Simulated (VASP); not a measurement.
# Bi2S2O under changes of volume

One of the cells (22.407 Å³/atom); the others are scaled copies at fixed shape and fractional positions:

```
CELL_PARAMETERS angstrom
3.98029 0.00000 0.00000
0.00000 3.98029 0.00000
0.00000 0.00000 14.14363
ATOMIC_POSITIONS crystal
Bi 0.00000 0.50000 0.41091
Bi 0.50000 0.00000 0.58909
Bi 0.50000 0.00000 0.13350
Bi 0.00000 0.50000 0.86650
S 0.50000 0.00000 0.31251
S 0.00000 0.50000 0.68749
S 0.00000 0.50000 0.10569
S 0.50000 0.00000 0.89431
O 0.50000 0.50000 0.50000
O 0.00000 0.00000 0.50000
```

The cell comes from a database or a generator and needn't be the stable form of this composition.

- Program: VASP 6.6.1
- Functional: PBEsol
- Potentials or basis: VASP PAW PBE potentials, release 64 (Bi_d, S, O)
- Cutoff: 520 eV
- k mesh: 7 × 7 × 2
- Occupations: fermi-dirac, width 0.05 eV
- Spin: no spin polarisation

```tsv
volume (Å³/atom)	energy over the lowest point (meV/atom)	pressure (GPa)	gap on the mesh (eV)	largest force (eV/Å)
20.650	14.18	4.7	1.04	0.949
21.089	?	?	?	?
21.529	0.00	0.4	1.08	0.414
22.407	6.68	-3.0	1.10	0.091
22.847	16.53	-4.4	1.10	0.247
23.286	30.11	-5.7	1.10	0.435
```

Q: What does the run at 21.089 Å³/atom give?

A: Energy over the lowest point 4.19 meV/atom; pressure 2.4 GPa; gap on the mesh 1.06 eV; largest force 0.671 eV/Å.

Worked out: A Birch-Murnaghan fit of order 3 (a polynomial in V^(-2/3)) to the other rows has its minimum at 21.66 Å³/atom with B0 = V·E''(V) = 90 GPa and B' = 4.4 at fixed shape and positions, which overstates the stiffness. It gives 4.19 meV/atom at 21.089 Å³/atom, against the run's 4.19, and -dE/dV = 2.5 GPa, against 2.4. 

Energies are extrapolated to zero smearing.

Caveats: the PAW data sets were made with another functional, which shifts forces and pressure a little; spin-orbit coupling is left out, which as a rule narrows the gap of such compounds by several tenths of an eV; an odd mesh through Γ misses points on the zone boundary, where band edges often lie; this functional lacks dispersion, which binds the layers, so the pressure and a relaxed spacing across them are unreliable.

Cost: 6 timed runs behind this (PBEsol equation of state; inputs of 10 atoms) needed 49 to 57 s of wall time each (median 54 s), on 4 MPI ranks of AMD EPYC 9R45 (Zen 5). Launch command: `mpirun -np 4 vasp_std > vasp.out`. The hosts were shared with other jobs.
